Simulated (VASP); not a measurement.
# Lattice of MnCO3 (Rhodochrosite) across functionals and dispersion corrections, part 3 of 4

Which functional gives the lattice of MnCO3 (Rhodochrosite) as experiment finds it, and is a dearer one worth its cost? The start is a cell from a database of measured crystal structures.

VASP 6.6.1, plane waves and PAW; the level of theory is named at each step.

Still holding for the runs below: The magnetic state follows from one typed start and may not be the lowest. The valence top and the conduction bottom belong to opposite spins.

So far. Step 2 (Relaxation with LDA): It ends with a largest force of 0.001 eV/Å and a pressure of -0.03 GPa. The volume lies -6.4 % from that of the database's start, which holds the thermal and zero-point expansion of its experiment. LDA is known to overbind. The conventional cell has a = 4.713 and c = 15.014 Å. Step 3 (Relaxation with PBEsol): It ends at 10.10 Å³/atom, -1.8 % from the start, with -0.09 GPa left. The conventional cell has a = 4.763 and c = 15.425 Å.

**4. Relaxation with r2SCAN**

This step: r2SCAN, spin-polarised from a ferromagnetic start; plane waves and PAW (Mn_pv, C, O) (VASP 6.6.1).

r2SCAN adds the kinetic-energy density, costs more than a GGA and is run with LASPH.

INCAR reads:

```
SYSTEM = MnCO3
PREC = Accurate
ENCUT = 560
EDIFF = 1E-06
NELM = 100
ISMEAR = -1
SIGMA = 0.05
LREAL = .FALSE.
ALGO = Normal
METAGGA = R2SCAN
LASPH = .TRUE.
NBANDS = 55
ISPIN = 2
MAGMOM = 4 4 0 0 0 0 0 0 0 0
LMAXMIX = 4
LORBIT = 11
LWAVE = .FALSE.
LCHARG = .FALSE.
KPAR = 8
IBRION = 2
NSW = 60
ISIF = 3
EDIFFG = -0.01
```

POSCAR reads:

```
MnCO3
1.0
    2.3865000000      4.1335392522      0.0000000000
   -2.3865000000      4.1335392522      0.0000000000
    0.0000000000     -2.7556928348      5.2140000000
Mn C O
2 2 6
Direct
    0.0000000000      0.0000000000      0.0000000000
    0.5000000000      0.5000000000      0.5000000000
    0.2500000000      0.2500000000      0.7500000000
    0.7500000000      0.7500000000      0.2500000000
    0.5195000000      0.9805000000      0.7500000000
    0.2500000000      0.5195000000      0.7500000000
    0.9805000000      0.2500000000      0.7500000000
    0.4805000000      0.0195000000      0.2500000000
    0.7500000000      0.4805000000      0.2500000000
    0.0195000000      0.7500000000      0.2500000000
```

KPOINTS reads:

```
Automatic mesh
0
Gamma
6 6 6
0 0 0
```

Potentials, in the order of the species: Mn_pv, C and O (PBE family, release 64).

Started as:

```console
$ mpirun -np 8 vasp_std
```

Log:

```text
[banner, memory and clock lines left out]
running    8 mpi-ranks, on    1 nodes
[...]
[... a notice as in an earlier step ...]

 [... a notice as in an earlier step ...]

 LDA part: xc-table for (None), standard interpolation
 POSCAR, INCAR and KPOINTS ok, starting setup
[...]
entering main loop
       N       E                     dE             d eps       ncg     rms          rms(c)
DAV:   1     0.801442913534E+03    0.80144E+03   -0.38605E+04  7192   0.150E+03
DAV:   2    -0.437222398162E+02   -0.84517E+03   -0.78067E+03  7124   0.439E+02
DAV:   3    -0.127557357158E+03   -0.83835E+02   -0.81759E+02  8163   0.152E+02
DAV:   4    -0.129467243904E+03   -0.19099E+01   -0.18958E+01  8330   0.234E+01
[...]
DAV:  13    -0.102624326087E+03    0.16487E-04   -0.82543E-05  8253   0.640E-02    0.276E-02
DAV:  14    -0.102624362993E+03   -0.36906E-04   -0.17174E-05  7989   0.252E-02    0.179E-02
DAV:  15    -0.102624362563E+03    0.43053E-06   -0.84927E-06  8275   0.168E-02
   1 F= -.10262436E+03 E0= -.10262436E+03  d E =-.102624E+03  mag=    10.0000
[... from here on, the cycles between the ionic steps are left out ...]
   2 F= -.10256025E+03 E0= -.10256025E+03  d E =0.641153E-01  mag=    10.0000
   3 F= -.10263000E+03 E0= -.10263000E+03  d E =-.563838E-02  mag=    10.0000
   4 F= -.10263000E+03 E0= -.10263000E+03  d E =-.563952E-02  mag=    10.0000
   5 F= -.10263116E+03 E0= -.10263116E+03  d E =-.116085E-02  mag=    10.0000
   6 F= -.10263131E+03 E0= -.10263131E+03  d E =-.130580E-02  mag=    10.0000
   7 F= -.10263138E+03 E0= -.10263138E+03  d E =-.137555E-02  mag=    10.0000
   8 F= -.10263138E+03 E0= -.10263138E+03  d E =-.137563E-02  mag=    10.0000
   9 F= -.10263150E+03 E0= -.10263150E+03  d E =-.123383E-03  mag=    10.0000
  10 F= -.10263155E+03 E0= -.10263155E+03  d E =-.176669E-03  mag=    10.0000
  11 F= -.10263159E+03 E0= -.10263159E+03  d E =-.373166E-04  mag=    10.0000
  12 F= -.10263167E+03 E0= -.10263167E+03  d E =-.111010E-03  mag=    10.0000
  13 F= -.10263166E+03 E0= -.10263166E+03  d E =-.108171E-03  mag=    10.0000
  14 F= -.10263168E+03 E0= -.10263168E+03  d E =-.127899E-03  mag=    10.0000
[...]
reached required accuracy - stopping structural energy minimisation
```

The job ended after 15 min (8 MPI ranks of Intel Xeon 6975P-C (Granite Rapids), shared host; peak memory 4.6 GiB).

OUTCAR, selected parts (step 4):

```text
  Total       -0.0287277     -0.0287277      0.0057468      0.0000000      0.0000000      0.0000000
  in kB       -0.4494722     -0.4494722      0.0899149      0.0000000      0.0000000      0.0000000
  external PRESSURE =      -0.2696765 kB  Pullay stress =       0.0000000 kB

 POSITION                                       TOTAL-FORCE (eV/Angst)
 -----------------------------------------------------------------------------------
     -0.00000      0.00000      0.00000         0.000000      0.000000      0.000000
      0.00000      2.75885      2.58922         0.000000      0.000000      0.000000
      0.00000      0.00000      3.88383         0.000000      0.000000     -0.000000
      0.00000      5.51771      1.29461         0.000000      0.000000      0.000000
     -1.09784      4.13828      3.88383        -0.001811      0.000000      0.000000
     -0.64570      1.11839      3.88383         0.000906     -0.001569     -0.000000
      1.74354      3.01989      3.88383         0.000906      0.001569      0.000000
      1.09784      1.37943      1.29461         0.001811      0.000000     -0.000000
      0.64570      4.39932      1.29461        -0.000906      0.001569      0.000000
     -1.74354      2.49781      1.29461        -0.000906     -0.001569     -0.000000
 -----------------------------------------------------------------------------------
    total drift:                               -0.000000      0.000000     -0.000000

  FREE ENERGIE OF THE ION-ELECTRON SYSTEM (eV)
  ---------------------------------------------------
  free  energy   TOTEN  =      -102.6316822767 eV

  energy  without entropy=     -102.6316822767  energy(sigma->0) =     -102.63168228

 magnetization (x)
# of ion       s       p       d       tot
------------------------------------------
    1        0.020   0.020   4.543   4.583
    2        0.020   0.020   4.543   4.583
    3        0.006   0.029   0.000   0.035
    4        0.006   0.029   0.000   0.035
    5        0.009   0.039   0.000   0.049
    6        0.009   0.039   0.000   0.049
    7        0.009   0.039   0.000   0.049
    8        0.009   0.039   0.000   0.049
    9        0.009   0.039   0.000   0.049
   10        0.009   0.039   0.000   0.049
--------------------------------------------------
tot          0.108   0.334   9.087   9.529

[... 2 parts as in an earlier step ...]

[... 2 further parts left out ...]
[key lines of the parts left out:]
E-fermi :   5.3681
```

Step by step:

```csv
step,energy less that of the first step (eV),largest force (eV/Å),pressure (GPa),volume (Å³)
1,0.0000,0.3660,0.83,102.87
2,0.0641,1.1716,-5.09,103.66
3,-0.0056,0.0065,-0.54,103.04
4,-0.0056,0.0134,-0.51,103.04
5,-0.0068,0.0001,-0.14,102.65
6,-0.0069,0.0038,-0.04,102.54
7,-0.0070,0.0111,0.16,102.33
8,-0.0070,0.0071,0.05,102.44
9,-0.0071,0.0242,-0.03,102.45
10,-0.0072,0.0462,-0.14,102.45
11,-0.0072,0.0399,-0.11,102.44
12,-0.0073,0.0215,-0.05,102.42
13,-0.0073,0.0156,0.07,102.38
14,-0.0073,0.0018,-0.03,102.40
```

```csv
"conventional cell, symmetrised",before,after,change
a (Å),4.773,4.778,+0.1 %
b (Å),4.773,4.778,+0.1 %
c (Å),15.642,15.535,-0.7 %
volume (Å³/atom),10.29,10.24,-0.5 %
```

The relaxed structure:

```cif
data_structure
_symmetry_space_group_name_H-M 'P 1'
_symmetry_Int_Tables_number 1
_cell_length_a 4.7785
_cell_length_b 4.7785
_cell_length_c 5.8675
_cell_angle_alpha 114.029
_cell_angle_beta 114.029
_cell_angle_gamma 60.000
_cell_volume 102.40
loop_
_atom_site_label
_atom_site_type_symbol
_atom_site_fract_x
_atom_site_fract_y
_atom_site_fract_z
_atom_site_occupancy
Mn1 Mn 0.00000 0.00000 0.00000 1
Mn2 Mn 0.50000 0.50000 0.50000 1
C3 C 0.25000 0.25000 0.75000 1
C4 C 0.75000 0.75000 0.25000 1
O5 O 0.52025 0.97975 0.75000 1
O6 O 0.25000 0.52025 0.75000 1
O7 O 0.97975 0.25000 0.75000 1
O8 O 0.47975 0.02025 0.25000 1
O9 O 0.75000 0.47975 0.25000 1
O10 O 0.02025 0.75000 0.25000 1
```

Spin moment in the PAW sphere by atom:

```csv
atom,spin moment in the PAW sphere (μB)
Mn1,4.58
Mn2,4.58
C3,0.04
C4,0.04
O5,0.05
O6,0.05
O7,0.05
O8,0.05
O9,0.05
O10,0.05
```

It ends at 10.24 Å³/atom, -0.5 % from the start, with -0.03 GPa left. The conventional cell has a = 4.778 and c = 15.535 Å.

**5. Relaxation with r2SCAN + rVV10**

This step: r2SCAN with rVV10, spin-polarised from a ferromagnetic start; plane waves and PAW (Mn_pv, C, O) (VASP 6.6.1).

LUSE_VDW switches on a nonlocal correlation term for dispersion.

INCAR, as its differences from that of step 4:

```diff
@@ -10,2 +10,6 @@
 METAGGA = R2SCAN
+LUSE_VDW = .TRUE.
+IVDW_NL = 2
+BPARAM = 11.95
+CPARAM = 0.0093
 LASPH = .TRUE.
```

POSCAR is that of step 4.

KPOINTS is that of step 4.

Started as:

```console
$ mpirun -np 8 vasp_std
```

Log:

```text
[banner, memory and clock lines left out]
running    8 mpi-ranks, on    1 nodes
[...]
[... a notice as in an earlier step ...]

|                                                                             |
|               ----> ADVICE to this user running VASP <----                  |
|                                                                             |
|     You have switched on vdW-DFT.                                           |
|     This routine was written and supplied by Jiri Klimes. We recommend      |
|     that you carefully read and cite the following publications:            |
|       J. Klimes, D.R. Bowler, A. Michelides                                 |
|          J. Phys.: Cond Matt. 22 022201 (2010)                              |
|       J. Klimes, D.R. Bowler, A. Michelides                                 |
|          Phys. Rev. B. 83, 195131 (2011)                                    |
|     and references therein.                                                 |
[...]
Total rVV10 correction in eV:      1.9680711    70.8277463
   1 F= -.10065377E+03 E0= -.10065377E+03  d E =-.100654E+03  mag=    10.0000
[... from here on, the cycles between the ionic steps are left out ...]
   2 F= -.10060630E+03 E0= -.10060630E+03  d E =0.474743E-01  mag=    10.0000
   3 F= -.10066362E+03 E0= -.10066362E+03  d E =-.984736E-02  mag=    10.0000
   4 F= -.10067323E+03 E0= -.10067323E+03  d E =-.960464E-02  mag=    10.0000
   5 F= -.10067327E+03 E0= -.10067327E+03  d E =-.965008E-02  mag=    10.0000
   6 F= -.10067372E+03 E0= -.10067372E+03  d E =-.447442E-03  mag=    10.0000
   7 F= -.10067394E+03 E0= -.10067394E+03  d E =-.670531E-03  mag=    10.0000
   8 F= -.10067406E+03 E0= -.10067406E+03  d E =-.123838E-03  mag=    10.0000
   9 F= -.10067435E+03 E0= -.10067435E+03  d E =-.404161E-03  mag=    10.0000
  10 F= -.10067442E+03 E0= -.10067442E+03  d E =-.479151E-03  mag=    10.0000
  11 F= -.10067447E+03 E0= -.10067447E+03  d E =-.529453E-03  mag=    10.0000
  12 F= -.10067447E+03 E0= -.10067447E+03  d E =-.529982E-03  mag=    10.0000
  13 F= -.10067450E+03 E0= -.10067450E+03  d E =-.266610E-04  mag=    10.0000
  14 F= -.10067456E+03 E0= -.10067456E+03  d E =-.851946E-04  mag=    10.0000
[...]
reached required accuracy - stopping structural energy minimisation
```

Run time: 29 min. Hardware: 8 MPI ranks; peak memory 6.6 GiB.

Parts of OUTCAR (step 5):

```text
  Total       -0.0472928     -0.0472928     -0.0760147      0.0000000      0.0000000      0.0000000
  in kB       -0.7489190     -0.7489190     -1.2037532      0.0000000      0.0000000      0.0000000
  external PRESSURE =      -0.9005304 kB  Pullay stress =       0.0000000 kB

 POSITION                                       TOTAL-FORCE (eV/Angst)
 -----------------------------------------------------------------------------------
     -2.38463      4.13029     -0.00000        -0.000000      0.000000      0.000000
      0.00000      2.75353      2.56809        -0.000000     -0.000000      0.000000
      0.00000      0.00000      3.85213        -0.000000     -0.000000      0.000000
      0.00000      5.50706      1.28404        -0.000000     -0.000000     -0.000000
     -1.09327      4.13029      3.85213         0.003934      0.000000     -0.000000
     -0.64568      1.11835      3.85213        -0.001967      0.003407     -0.000000
      1.73895      3.01194      3.85213        -0.001967     -0.003407      0.000000
      1.09327      1.37676      1.28404        -0.003934     -0.000000      0.000000
      0.64568      4.38871      1.28404         0.001967     -0.003407      0.000000
     -1.73895      2.49511      1.28404         0.001967      0.003407     -0.000000
 -----------------------------------------------------------------------------------
    total drift:                                0.000000      0.000000     -0.000000

  FREE ENERGIE OF THE ION-ELECTRON SYSTEM (eV)
  ---------------------------------------------------
  free  energy   TOTEN  =      -100.6745562764 eV

  energy  without entropy=     -100.6745562763  energy(sigma->0) =     -100.67455628

 magnetization (x)
# of ion       s       p       d       tot
------------------------------------------
    1        0.020   0.020   4.536   4.576
    2        0.020   0.020   4.536   4.576
    3        0.006   0.031   0.000   0.037
    4        0.006   0.031   0.000   0.037
    5        0.010   0.040   0.000   0.050
    6        0.010   0.040   0.000   0.050
    7        0.010   0.040   0.000   0.050
    8        0.010   0.040   0.000   0.050
    9        0.010   0.040   0.000   0.050
   10        0.010   0.040   0.000   0.050
--------------------------------------------------
tot          0.110   0.343   9.072   9.524

[... 2 parts as in an earlier step ...]

[... 2 further parts left out ...]
[key lines of the parts left out:]
E-fermi :   5.4703
```

Step by step:

```csv
step,energy less that of the first step (eV),largest force (eV/Å),pressure (GPa),volume (Å³)
1,0.0000,0.4344,-0.33,102.87
2,0.0475,1.1263,-5.17,102.55
3,-0.0098,0.0445,-1.79,102.78
4,-0.0195,0.0296,-0.07,101.24
5,-0.0195,0.0292,-0.01,101.19
6,-0.0199,0.0125,0.10,101.18
7,-0.0202,0.0747,0.27,101.16
8,-0.0203,0.0664,0.22,101.17
9,-0.0206,0.0416,0.06,101.20
10,-0.0206,0.0077,-0.25,101.25
11,-0.0207,0.0072,-0.14,101.23
12,-0.0207,0.0083,-0.14,101.23
13,-0.0207,0.0076,-0.12,101.22
14,-0.0208,0.0039,-0.09,101.17
```

```csv
"conventional cell, symmetrised",before,after,change
a (Å),4.773,4.769,-0.1 %
b (Å),4.773,4.769,-0.1 %
c (Å),15.642,15.409,-1.5 %
volume (Å³/atom),10.29,10.12,-1.6 %
```

The relaxed structure:

```xyz
10
Lattice="2.3846 4.1303 0.0000 -2.3846 4.1303 0.0000 0.0000 -2.7535 5.1362" Properties=species:S:1:pos:R:3 pbc="T T T"
Mn    0.0000    0.0000    0.0000
Mn    0.0000    2.7535    2.5681
C     0.0000    0.0000    3.8521
C     0.0000    5.5071    1.2840
O    -1.0933    4.1303    3.8521
O    -0.6457    1.1183    3.8521
O     1.7389    3.0119    3.8521
O     1.0933    1.3768    1.2840
O     0.6457    4.3887    1.2840
O    -1.7389    2.4951    1.2840
```

It ends at 10.12 Å³/atom, -1.6 % from the start, with -0.09 GPa left. The conventional cell has a = 4.769 and c = 15.409 Å. Against plain r2SCAN, the dispersion term moves a by -0.2 % and c by -0.8 %.

**6. Relaxation with r2SCAN + D4**

This step: r2SCAN with D4, spin-polarised from a ferromagnetic start; plane waves and PAW (Mn_pv, C, O) (VASP 6.6.1).

A dispersion term adds the long-range attraction that semilocal functionals lack. D4 lets the coefficients depend on atomic charges too.

INCAR, as its differences from that of step 5:

```diff
@@ -10,6 +10,7 @@
 METAGGA = R2SCAN
-LUSE_VDW = .TRUE.
-IVDW_NL = 2
-BPARAM = 11.95
-CPARAM = 0.0093
+IVDW = 13
+VDW_S6 = 1
+VDW_S8 = 0.6018749
+VDW_A1 = 0.51559235
+VDW_A2 = 5.77342911
 LASPH = .TRUE.
```

POSCAR is that of step 5.

KPOINTS is that of step 5.

Started as:

```console
$ mpirun -np 8 vasp_std
```

Log:

```text
[... set-up lines as in an earlier step ...]
 entering main loop
       N       E                     dE             d eps       ncg     rms          rms(c)
[... 15 cycles as in an earlier step ...]
   1 F= -.10337763E+03 E0= -.10337763E+03  d E =-.103378E+03  mag=    10.0000
[... from here on, the cycles between the ionic steps are left out ...]
   2 F= -.10334145E+03 E0= -.10334145E+03  d E =0.361727E-01  mag=    10.0000
   3 F= -.10338418E+03 E0= -.10338418E+03  d E =-.654992E-02  mag=    10.0000
   4 F= -.10339016E+03 E0= -.10339016E+03  d E =-.598162E-02  mag=    10.0000
   5 F= -.10339023E+03 E0= -.10339023E+03  d E =-.605736E-02  mag=    10.0000
   6 F= -.10339025E+03 E0= -.10339025E+03  d E =-.607585E-02  mag=    10.0000
   7 F= -.10339054E+03 E0= -.10339054E+03  d E =-.291751E-03  mag=    10.0000
   8 F= -.10339083E+03 E0= -.10339083E+03  d E =-.573235E-03  mag=    10.0000
   9 F= -.10339091E+03 E0= -.10339091E+03  d E =-.867483E-04  mag=    10.0000
  10 F= -.10339098E+03 E0= -.10339098E+03  d E =-.150326E-03  mag=    10.0000
[...]
reached required accuracy - stopping structural energy minimisation
```

It took 12 min on 8 MPI ranks; peak memory 4.5 GiB.

From OUTCAR (step 6):

```text
  Edisp (eV):   -0.76163

  Total      -0.09305    -0.09305    -0.02762     0.00000     0.00000     0.00000
  in kB      -1.46837    -1.46837    -0.43592     0.00000     0.00000     0.00000
  external pressure =       -1.12 kB  Pullay stress =        0.00 kB

 POSITION                                       TOTAL-FORCE (eV/Angst)
 -----------------------------------------------------------------------------------
      0.00000      0.00000      0.00000         0.000000      0.000000      0.000000
      0.00000      2.75480      2.57472         0.000000      0.000000      0.000000
      0.00000      0.00000      3.86207         0.000000      0.000000     -0.000000
      0.00000      5.50959      1.28736         0.000000      0.000000     -0.000000
     -1.09499      4.13219      3.86207        -0.005712      0.000000     -0.000000
     -0.64537      1.11781      3.86207         0.002856     -0.004947      0.000000
      1.74036      3.01438      3.86207         0.002856      0.004947     -0.000000
      1.09499      1.37740      1.28736         0.005712      0.000000      0.000000
      0.64537      4.39178      1.28736        -0.002856      0.004947     -0.000000
     -1.74036      2.49521      1.28736        -0.002856     -0.004947      0.000000
 -----------------------------------------------------------------------------------
    total drift:                               -0.000000      0.000000     -0.000000

  FREE ENERGIE OF THE ION-ELECTRON SYSTEM (eV)
  ---------------------------------------------------
  free  energy   TOTEN  =      -103.3909756738 eV

  energy  without entropy=     -103.3909756738  energy(sigma->0) =     -103.39097567

 magnetization (x)
# of ion       s       p       d       tot
------------------------------------------
    1        0.020   0.020   4.540   4.580
    2        0.020   0.020   4.540   4.580
    3        0.006   0.030   0.000   0.037
    4        0.006   0.030   0.000   0.037
    5        0.009   0.040   0.000   0.049
    6        0.009   0.040   0.000   0.049
    7        0.009   0.040   0.000   0.049
    8        0.009   0.040   0.000   0.049
    9        0.009   0.040   0.000   0.049
   10        0.009   0.040   0.000   0.049
--------------------------------------------------
tot          0.109   0.340   9.080   9.529

[... 2 parts as in an earlier step ...]

[... 2 further parts left out ...]
[key lines of the parts left out:]
E-fermi :   5.4713
```

It ends at 10.15 Å³/atom, -1.3 % from the start, with -0.11 GPa left. The conventional cell has a = 4.771 and c = 15.448 Å. Against plain r2SCAN, the dispersion term moves a by -0.1 % and c by -0.6 %.

(Continued in part 4 of 4.)

[Lines on the potential files, build, host, timing and source positions are cut from VASP's logs without a mark.]

[Logs are printed without paths, hosts, clocks, repeated set-up lines and the standing remarks that a program may print on its own settings, such as how far it seeks lower states.]

[Hosts, paths, dates, database ids (printed as entryN), source tags and the programs' standing remarks are cut or masked in the printed files.]

[A measured line is paired with the nearest computed mode of its activity, which favours agreement.]

[In band tables of VASP the shares of atoms and orbitals are scaled to a sum of 1 inside the atoms' spheres.]
